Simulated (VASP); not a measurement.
# CaMg3 (P-6m2) in VASP: a series of runs

CaMg3 is run at these levels: r2SCAN; tasks: single point.

Everything below comes from runs of VASP 6.6.1. Logs are shortened: lines on timing, memory, paths and dates and some standing lists are left out, and cuts for length are marked.

## (1) The cell of the first run

Symmetry: P-6m2, No. 187, hexagonal system. The conventional cell has a = 3.409 Å, b = 3.409 Å, c = 10.881 Å, α = 90.00°, β = 90.00°, γ = 120.00°. Ca (site symmetry -6m2) has 6 Ca at 3.41 Å and 6 Mg at 3.49 Å within 4.5 Å. Within 4.2 Å of Mg (site symmetry -6m2) lie 12 Mg at 3.23 to 3.41 Å. Mg (site symmetry 3m) has 9 Mg at 3.23 to 3.41 Å and 3 Ca at 3.49 Å within 4.2 Å.

## (2) Single point, r2SCAN

POSCAR reads:

```
CaMg3
1.0
    3.4090742707      0.0000000000      0.0000000000
   -1.7045371354      2.9523449218      0.0000000000
    0.0000000000      0.0000000000     10.8806750000
Ca Mg
1 3
Direct
    0.0000000000      0.0000000000      0.5000000000
    0.0000000000      0.0000000000      0.0000000000
    0.6666666667      0.3333333333      0.7645480000
    0.6666666667      0.3333333333      0.2354520000
```

INCAR.step1 reads:

```
  ALGO = Normal
  EDIFF = 1E-4
  ENCUT = 520
  GGA = PE
  ISMEAR = 0
  LASPH = True
  LCHARG = False
  LREAL = False
  LWAVE = True
  NBANDS = 16
  NELM = 100
  PREC = Accurate
  SIGMA = 0.1
```

INCAR.step2 reads:

```
  ALGO = Normal
  EDIFF = 1E-7
  ENCUT = 520
  ISIF = 2
  ISMEAR = 0
  ISTART = 1
  LASPH = True
  LCHARG = False
  LMIXTAU = True
  LREAL = False
  LWAVE = False
  METAGGA = R2SCAN
  NBANDS = 16
  NELM = 100
  PREC = Accurate
  SIGMA = 0.1
```

KPOINTS reads:

```
k-points
0
Gamma
  12 12 4
```

Potentials or basis: VASP PAW PBE potentials, release 64 (Ca_sv, Mg).

Launch:

```
$ cat potpaw_PBE.64/Ca_sv/POTCAR potpaw_PBE.64/Mg/POTCAR > POTCAR
$ cp INCAR.step1 INCAR
$ mpirun -np 1 vasp_std > vasp.out
$ cp INCAR.step2 INCAR
$ mpirun -np 1 vasp_std > vasp.out
```

OUTCAR:

```text
EDIFF = 1E-7
   ENCUT = 520
   ISIF = 2
   ISMEAR = 0
   ISTART = 1
   LASPH = True
   LREAL = False
   METAGGA = R2SCAN
   NELM = 100
   PREC = Accurate

 ion  position               nearest neighbor table
   1  0.000  0.000  0.500-
   2  0.000  0.000  0.000-   3 3.23   4 3.23   3 3.23   4 3.23   3 3.23   4 3.23
   3  0.667  0.333  0.765-   2 3.23   2 3.23   2 3.23
   4  0.667  0.333  0.235-   2 3.23   2 3.23   2 3.23

  LATTYP: Found a hexagonal cell.
 ALAT       =     3.4090742707
 C/A-ratio  =     3.1916802440

  Lattice vectors:

 A1 = (   3.4090742707,   0.0000000000,   0.0000000000)
 A2 = (  -1.7045371354,   2.9523449218,   0.0000000000)
 A3 = (   0.0000000000,   0.0000000000,  10.8806750000)

Analysis of symmetry for initial positions (statically):
=====================================================================
 Subroutine PRICEL returns:
 Original cell was already a primitive cell.

 Routine SETGRP: Setting up the symmetry group for a
 hexagonal supercell.

 Subroutine GETGRP returns: Found 12 space group operations
 (whereof 12 operations were pure point group operations)
 out of a pool of 24 trial point group operations.

The static configuration has the point symmetry D_3h.

Analysis of symmetry for dynamics (positions and initial velocities):
=====================================================================
 Subroutine PRICEL returns:
 Original cell was already a primitive cell.

 Routine SETGRP: Setting up the symmetry group for a
 hexagonal supercell.

 Subroutine GETGRP returns: Found 12 space group operations
 (whereof 12 operations were pure point group operations)
 out of a pool of 24 trial point group operations.

The dynamic configuration has the point symmetry D_3h.

 Subroutine INISYM returns: Found 12 space group operations
 (whereof 12 operations are pure point group operations),
 and found     1 'primitive' translations

----------------------------------------------------------------------------------------

                                     Primitive cell

  volume of cell :     109.5114

  direct lattice vectors                    reciprocal lattice vectors
     3.409074271  0.000000000  0.000000000     0.293334765  0.169356906  0.000000000
    -1.704537135  2.952344922  0.000000000     0.000000000  0.338713811  0.000000000
     0.000000000  0.000000000 10.880675000     0.000000000  0.000000000  0.091906063

  length of vectors
     3.409074271  3.409074271 10.880675000     0.338713811  0.338713811  0.091906063

  position of ions in fractional coordinates (direct lattice)
     0.000000000  0.000000000  0.500000000
     0.000000000  0.000000000  0.000000000
     0.666666667  0.333333333  0.764548000
     0.666666667  0.333333333  0.235452000

  ion indices of the primitive-cell ions
   primitive index   ion index
                 1           1
                 2           2
                 3           3
                 4           4

----------------------------------------------------------------------------------------

 KPOINTS: k-points

Automatic generation of k-mesh.
 Grid dimensions read from file:
 generate k-points for:   12   12    4

 Generating k-lattice:

  Cartesian coordinates                     Fractional coordinates (reciprocal lattice)
     0.024444564  0.014113075  0.000000000     0.083333333 -0.000000000  0.000000000
     0.000000000  0.028226151  0.000000000     0.000000000  0.083333333  0.000000000
     0.000000000  0.000000000  0.022976516     0.000000000  0.000000000  0.250000000

  Length of vectors
     0.028226151  0.028226151  0.022976516

  Shift w.r.t. Gamma in fractional coordinates (k-lattice)
     0.000000000  0.000000000  0.000000000

 Subroutine IBZKPT returns following result:
 ===========================================

 Found     57 irreducible k-points:

 Following reciprocal coordinates:
            Coordinates               Weight
  0.000000  0.000000  0.000000      1.000000
  0.083333 -0.000000  0.000000      6.000000
  0.166667 -0.000000  0.000000      6.000000
  0.250000  0.000000  0.000000      6.000000
  0.333333  0.000000  0.000000      6.000000
  0.416667 -0.000000  0.000000      6.000000
[... 16 lines left out ...]
  0.250000  0.000000  0.250000     12.000000
  0.333333  0.000000  0.250000     12.000000
 [... further k-points ...]
   k-points           NKPTS =     57   k-points in BZ     NKDIM =     57   number of bands    NBANDS=     16
   number of dos      NEDOS =    301   number of ions     NIONS =      4
   total plane-waves  NPLWV =  65856
   dimension x,y,z NGX =    28 NGY =   28 NGZ =   84
   dimension x,y,z NGXF=    56 NGYF=   56 NGZF=  168
   ions per type =               1   3
   NGX,Y,Z   is equivalent  to a cutoff of  13.65, 13.65, 12.83 a.u.
   NGXF,Y,Z  is equivalent  to a cutoff of  27.31, 27.31, 25.67 a.u.
 SYSTEM =  unknown system
   PREC   = accura    normal or accurate (medium, high low for compatibility)
   ISTART =      1    job   : 0-new  1-cont  2-samecut
   ICHARG =      0    charge: 1-file 2-atom 10-const
   ISPIN  =      1    spin polarized calculation?
   LNONCOLLINEAR =      F non collinear calculations
   LSORBIT =      F    spin-orbit coupling
   LASPH  =      T    aspherical Exc in radial PAW
   ENCUT  =  520.0 eV  38.22 Ry    6.18 a.u.   6.34  6.34 20.23*2*pi/ulx,y,z
   NELM   =    100;   NELMIN=  2; NELMDL=  0     # of ELM steps
   EDIFF  = 0.1E-06   stopping-criterion for ELM
   LREAL  =      F    real-space projection
   EDIFFG = 0.1E-05   stopping-criterion for IOM
   NSW    =      0    number of steps for IOM
   IBRION =     -1    ionic relax: 0-MD 1-quasi-New 2-CG
   NFREE  =      0    steps in history (QN), initial steepest desc. (CG)
   ISIF   =      2    stress and relaxation
   ISYM   =      2    0-nonsym 1-usesym 2-fastsym
   POTIM  = 0.5000    time-step for ionic-motion
   TEBEG  =    0.0;   TEEND  =   0.0 temperature during run
   PSTRESS=    0.0 pullay stress
   NELECT =      16.0000    total number of electrons
   NUPDOWN=      -1.0000    fix difference up-down
   EMIN   =  10.00;   EMAX   =-10.00  energy-range for DOS
   EFERMI =   0.00;   METHOD = LEGACY
   ISMEAR =     0;   SIGMA  =   0.10  broadening in eV -4-tet -1-fermi 0-gaus
   EFERMI_NEDOS =   21; number of points for ismear=-14 and -15
   IALGO  =     38    algorithm
   IMIX   =      4    mixing-type and parameters
     AMIX     =   0.40;   BMIX     =  1.00
     AMIX_MAG =   1.60;   BMIX_MAG =  1.00
  volume/ion in A,a.u.               =      27.38       184.75
  Fermi-wavevector in a.u.,A,eV,Ry     =   0.862240  1.629398 10.115367  0.743458
  Thomas-Fermi vector in A             =   1.980013
   LORBIT       =      0    0 simple, 1 ext, 2 COOP (PROOUT), +10 PAW based schemes
   METAGGA = R2SCAN    functional components
   LHFCALC =     F    Hartree Fock is set to
   AEXX    =    0.0000 exact exchange contribution
   IVDW    =     0    specifies the selected vdW correction
   LEPSILON=     F    determine dielectric tensor
   LRPA    =     F    only Hartree local field effects (RPA)
 non-spin polarized calculation
 Gauss-broadening in eV      SIGMA  =   0.10
  energy-cutoff  :      520.00
  volume of cell :      109.51
 maximum number of plane-waves:      2972
 NGX is ok and might be reduce to    28
   NGX = 13   NGY = 13   NGZ = 41

 number of electron      16.0000003 magnetization

 Free energy of the ion-electron system (eV)
  ---------------------------------------------------
  ext. energy  EPLUGINS =         0.00000000
  ---------------------------------------------------
  free energy    TOTEN  =       -19.04716109 eV

  energy without entropy =      -19.03010450  energy(sigma->0) =      -19.03863280

 E-fermi :   2.3344     XC(G=0):  -8.8084

 val. band max:        2.3020749119   @ k =   0.3333   0.0833   0.2500
 cond. band min:       2.3393525796   @ k =   0.3333   0.1667   0.5000
 fundamental gap:      0.0372776677
 Fermi energy:         2.3344293838

 k-point     1 :       0.0000    0.0000    0.0000
  band No.  band energies     occupation
      1     -40.8985      2.00000
      2     -20.9895      2.00000
      3     -20.8726      2.00000
      4     -20.8726      2.00000
      5      -4.1504      2.00000
      6      -2.7976      2.00000
[... 8 lines left out ...]
     15       8.0904      0.00000
     16      10.6013      0.00000

 k-point     2 :       0.0833   -0.0000    0.0000
  band No.  band energies     occupation
      1     -40.8948      2.00000
      2     -20.9846      2.00000
      3     -20.9021      2.00000
      4     -20.8791      2.00000
      5      -4.0206      2.00000
      6      -2.6762      2.00000
[... 8 lines left out ...]
     15       8.4660      0.00000
     16      10.3862      0.00000

 k-point     3 :       0.1667   -0.0000    0.0000
  band No.  band energies     occupation
      1     -40.8847      2.00000
      2     -20.9820      2.00000
      3     -20.9714      2.00000
      4     -20.8968      2.00000
      5      -3.6329      2.00000
      6      -2.3136      2.00000
[... 8 lines left out ...]
     15       8.3213      0.00000
     16       8.9757      0.00000

 k-point     4 :       0.2500    0.0000    0.0000
  band No.  band energies     occupation
      1     -40.8709      2.00000
      2     -21.0893      2.00000
      3     -20.9532      2.00000
      4     -20.9209      2.00000
      5      -2.9922      2.00000
      6      -1.7142      2.00000
[... 8 lines left out ...]
     15       6.7497      0.00000
     16       7.8178      0.00000

 k-point     5 :       0.3333    0.0000    0.0000
  band No.  band energies     occupation
      1     -40.8570      2.00000
      2     -21.1946      2.00000
      3     -20.9449      2.00000
      4     -20.9350      2.00000
      5      -2.1055      2.00000
      6      -0.8876      2.00000
[... 8 lines left out ...]
     15       6.6198      0.00000
     16       7.2312      0.00000

 k-point     6 :       0.4167   -0.0000    0.0000
  band No.  band energies     occupation
      1     -40.8468      2.00000
      2     -21.2704      2.00000
      3     -20.9623      2.00000
      4     -20.9217      2.00000
      5      -0.9835      2.00000
      6       0.1445      2.00000
[... 8 lines left out ...]
     15       6.4108      0.00000
     16       7.6568      0.00000
[... 267 lines left out ...]
 k-point    21 :       0.0833   -0.0000    0.2500
  band No.  band energies     occupation
      1     -40.8948      2.00000
      2     -20.9846      2.00000
      3     -20.9021      2.00000
      4     -20.8791      2.00000
      5      -3.9742      2.00000
      6      -2.9474      2.00000
[... 8 lines left out ...]
     15       8.0999      0.00000
     16      10.6634      0.00000

 k-point    22 :       0.1667   -0.0000    0.2500
  band No.  band energies     occupation
      1     -40.8848      2.00000
      2     -20.9820      2.00000
      3     -20.9714      2.00000
      4     -20.8968      2.00000
      5      -3.5896      2.00000
      6      -2.5615      2.00000
[... 8 lines left out ...]
     15       8.3439      0.00000
     16       8.4725      0.00000

 k-point    23 :       0.2500    0.0000    0.2500
  band No.  band energies     occupation
      1     -40.8709      2.00000
      2     -21.0893      2.00000
      3     -20.9532      2.00000
      4     -20.9209      2.00000
      5      -2.9532      2.00000
      6      -1.9304      2.00000
[... 8 lines left out ...]
     15       6.7489      0.00000
     16       7.5845      0.00000

 k-point    24 :       0.3333    0.0000    0.2500
  band No.  band energies     occupation
      1     -40.8570      2.00000
      2     -21.1946      2.00000
      3     -20.9449      2.00000
      4     -20.9350      2.00000
      5      -2.0715      2.00000
      6      -1.0696      2.00000
[... 8 lines left out ...]
     15       6.5996      0.00000
     16       7.2317      0.00000

 [... further k-points ...]

------------------------ aborting loop because EDIFF is reached ----------------------------------------

  FORCE on cell =-STRESS in cart. coord.  units (eV):
  Direction    XX          YY          ZZ          XY          YZ          ZX
  --------------------------------------------------------------------------------------
  -------------------------------------------------------------------------------------
  Total        0.3068236      0.3068236     -0.9556644     -0.0000000     -0.0000000      0.0000000
  in kB        4.4889007      4.4889007    -13.9815913     -0.0000000     -0.0000000      0.0000000
  external PRESSURE =      -1.6679299 kB  Pullay stress =       0.0000000 kB

 VOLUME and BASIS-vectors are now :
 -----------------------------------------------------------------------------
  energy-cutoff  :      520.00
  volume of cell :      109.51
      direct lattice vectors                 reciprocal lattice vectors
     3.409074271  0.000000000  0.000000000     0.293334765  0.169356906  0.000000000
    -1.704537135  2.952344922  0.000000000     0.000000000  0.338713811  0.000000000
     0.000000000  0.000000000 10.880675000     0.000000000  0.000000000  0.091906063

 POSITION                                       TOTAL-FORCE (eV/Angst)
 -----------------------------------------------------------------------------------
      0.00000      0.00000      5.44034        -0.000000      0.000000      0.000000
      0.00000      0.00000      0.00000        -0.000000      0.000000      0.000000
      1.70454      0.98411      8.31880         0.000000     -0.000000      0.064153
      1.70454      0.98411      2.56188         0.000000     -0.000000     -0.064153
 -----------------------------------------------------------------------------------
    total drift:                               -0.000001      0.000001      0.000000

  FREE ENERGIE OF THE ION-ELECTRON SYSTEM (eV)
  ---------------------------------------------------
  free  energy   TOTEN  =       -19.0471610912 eV

  energy  without entropy=      -19.0301044989  energy(sigma->0) =      -19.03863280
```

Run time: 2.9 min. Hardware: 1 thread of Intel Xeon 6975P-C (Granite Rapids), shared host; peak memory 0.33 GiB.

What came out:

```
Free energy            : -19.0472 eV
Pressure               : -0.2 GPa
Largest force          : 0.064 eV/Å
Band gap on the k mesh : zero (bands 8 and 9 overlap by 1.52 eV)
```

Forces in eV/Å, atoms in the order of the input:
```
Ca   0.000  0.000  0.000
Mg   0.000  0.000  0.000
Mg   0.000  0.000  0.064
Mg   0.000  0.000 -0.064
```

Caveat: the PAW data sets were made with another functional, which shifts forces and pressure a little.

## (3) Single point, r2SCAN

POSCAR, as its differences from that of step 2:

```diff
@@ -10,3 +10,3 @@
     0.0000000000      0.0000000000      0.0000000000
-    0.6666666667      0.3333333333      0.7645480000
-    0.6666666667      0.3333333333      0.2354520000
+    0.6666666700      0.3333333300      0.7645480000
+    0.6666666700      0.3333333300      0.2354520000
```

INCAR.step1 reads:

```
PREC = Accurate ; ENCUT = 520
ISMEAR = 0 ; SIGMA = 0.1
LREAL = F ; LASPH = T
NELM = 100 ; NBANDS = 16
GGA = PE ; ALGO = Normal
EDIFF = 1E-4 ; LWAVE = T
LCHARG = F
```

INCAR.step2 reads:

```
PREC = Accurate ; ENCUT = 520
EDIFF = 1E-6 ; ISMEAR = 0
SIGMA = 0.1 ; LREAL = F
LASPH = T ; NELM = 100
ALGO = Normal ; ISIF = 2
LWAVE = F ; LCHARG = F
METAGGA = R2SCAN ; LMIXTAU = T
NBANDS = 16 ; ISTART = 1
```

KPOINTS reads:

```
regular mesh
0
Gamma
  15 15 4
```

Potentials or basis: VASP PAW PBE potentials, release 64 (Ca_sv, Mg).

Launch:

```
$ cat potpaw_PBE.64/Ca_sv/POTCAR potpaw_PBE.64/Mg/POTCAR > POTCAR
$ cp INCAR.step1 INCAR
$ mpirun -np 1 vasp_std > vasp.out
$ cp INCAR.step2 INCAR
$ mpirun -np 1 vasp_std > vasp.out
```

It took 4.1 min on 1 thread of Intel Xeon 6975P-C (Granite Rapids), shared host; peak memory 0.36 GiB.

Results (log left out):

| Property | Result |
| --- | --- |
| Free energy | -19.0532 eV |
| Pressure | -0.2 GPa |
| Largest force | 0.038 eV/Å |
| Band gap on the k mesh | zero (bands 8 and 9 overlap by 1.51 eV) |

Forces in eV/Å, atoms in the order of the input:
```
Ca   0.000  0.000  0.000
Mg   0.000  0.000  0.000
Mg   0.000  0.000  0.038
Mg   0.000  0.000 -0.038
```

Stress tensor (GPa, compression positive):
```
 0.29  0.00  0.00
 0.00  0.29  0.00
 0.00  0.00 -1.20
```

Levels at points of the mesh, in eV from the Fermi level:
```
           k point  band 4  band 5  band 6  band 7  band 8  band 9  band 10  band 11  band 12  band 13
(0.00, 0.00, 0.00)  -23.20   -6.50   -5.14   -4.40   -1.06   -0.92     2.87     3.17     3.17     4.86
(0.00, 0.00, 0.50)  -23.20   -6.40   -5.62   -3.19   -2.95    0.61     2.35     3.17     3.17     4.86
```

Caveat: the PAW data sets were made with another functional, which shifts forces and pressure a little.

## (4) Single point, r2SCAN

POSCAR, as its differences from that of step 3:

```diff
@@ -10,3 +10,3 @@
     0.0000000000      0.0000000000      0.0000000000
-    0.6666666700      0.3333333300      0.7645480000
-    0.6666666700      0.3333333300      0.2354520000
+    0.6666666667      0.3333333333      0.7645480000
+    0.6666666667      0.3333333333      0.2354520000
```

INCAR.step1 reads:

```
  PREC = Accurate
  ENCUT = 520
  ISMEAR = 0
  SIGMA = 0.1
  LREAL = False
  LASPH = True
  NELM = 60
  NBANDS = 16
  GGA = PE
  ALGO = Normal
  EDIFF = 1E-4
  LWAVE = True
  LCHARG = False
```

INCAR.step2 reads:

```
  PREC = Accurate
  ENCUT = 520
  EDIFF = 1E-7
  ISMEAR = 0
  SIGMA = 0.1
  LREAL = False
  LASPH = True
  NELM = 60
  ALGO = Normal
  ISIF = 2
  LWAVE = False
  LCHARG = True
  METAGGA = R2SCAN
  LMIXTAU = True
  LELF = True
  LVHAR = True
  NBANDS = 16
  ISTART = 1
```

KPOINTS reads:

```
Automatic mesh
0
Gamma
  18 18 6
```

Launch:

```
$ cat potpaw_PBE.64/Ca_sv/POTCAR potpaw_PBE.64/Mg/POTCAR > POTCAR
$ cp INCAR.step1 INCAR
$ mpirun -np 1 vasp_std > vasp.out
$ cp INCAR.step2 INCAR
$ mpirun -np 1 vasp_std > vasp.out
```

Run time: 7.6 min. Hardware: 1 thread of Intel Xeon 6975P-C (Granite Rapids), shared host; peak memory 0.46 GiB.

The run converged. Its results:

* Free energy: -19.0513 eV
* Pressure: -0.2 GPa
* Largest force: 0.031 eV/Å
* Band gap on the k mesh: zero (bands 8 and 9 overlap by 1.42 eV)

Forces in eV/Å, atoms in the order of the input:
```
Ca   0.000  0.000  0.000
Mg   0.000  0.000  0.000
Mg   0.000  0.000  0.031
Mg   0.000  0.000 -0.031
```

Stress tensor (GPa, compression positive):
```
 0.23  0.00  0.00
 0.00  0.23  0.00
 0.00  0.00 -1.04
```

Levels at points of the mesh, in eV from the Fermi level:
| k point | band 6 | band 7 | band 8 | band 9 | band 10 | band 11 |
| --- | --- | --- | --- | --- | --- | --- |
| (0.00, 0.00, 0.00) | -5.14 | -4.39 | -1.06 | -0.92 | 2.88 | 3.19 |
| (0.50, 0.00, 0.00) | -1.97 | -1.15 | -0.82 | -0.48 | 0.10 | 1.49 |
| (0.00, 0.00, 0.50) | -5.61 | -3.18 | -2.94 | 0.61 | 2.35 | 3.19 |
| (0.50, 0.00, 0.50) | -1.86 | -1.44 | -0.92 | -0.26 | 0.31 | 1.45 |

Caveat: the PAW data sets were made with another functional, which shifts forces and pressure a little.

## (5) Summary

| k mesh | gap on the mesh (eV) | pressure (GPa) | largest force (eV/Å) |
| --- | --- | --- | --- |
| 12 × 12 × 4 | none | -0.2 | 0.06 |
| 15 × 15 × 4 | none | -0.2 | 0.04 |
| 18 × 18 × 6 | none | -0.2 | 0.03 |

Alike in all rows: task single point; level r2SCAN; potentials or basis VASP PAW PBE potentials, release 64 (Ca_sv, Mg); no spin polarisation; cell as given; cutoff (eV) 520; smearing gaussian 0.1 eV.

Caveats: the PAW data sets were made with another functional, which shifts forces and pressure a little.

Total energies depend on the potentials used, so only differences within one code and one set of settings carry meaning.

The gap in the log of VASP goes by the Fermi energy; the results here count the filled bands.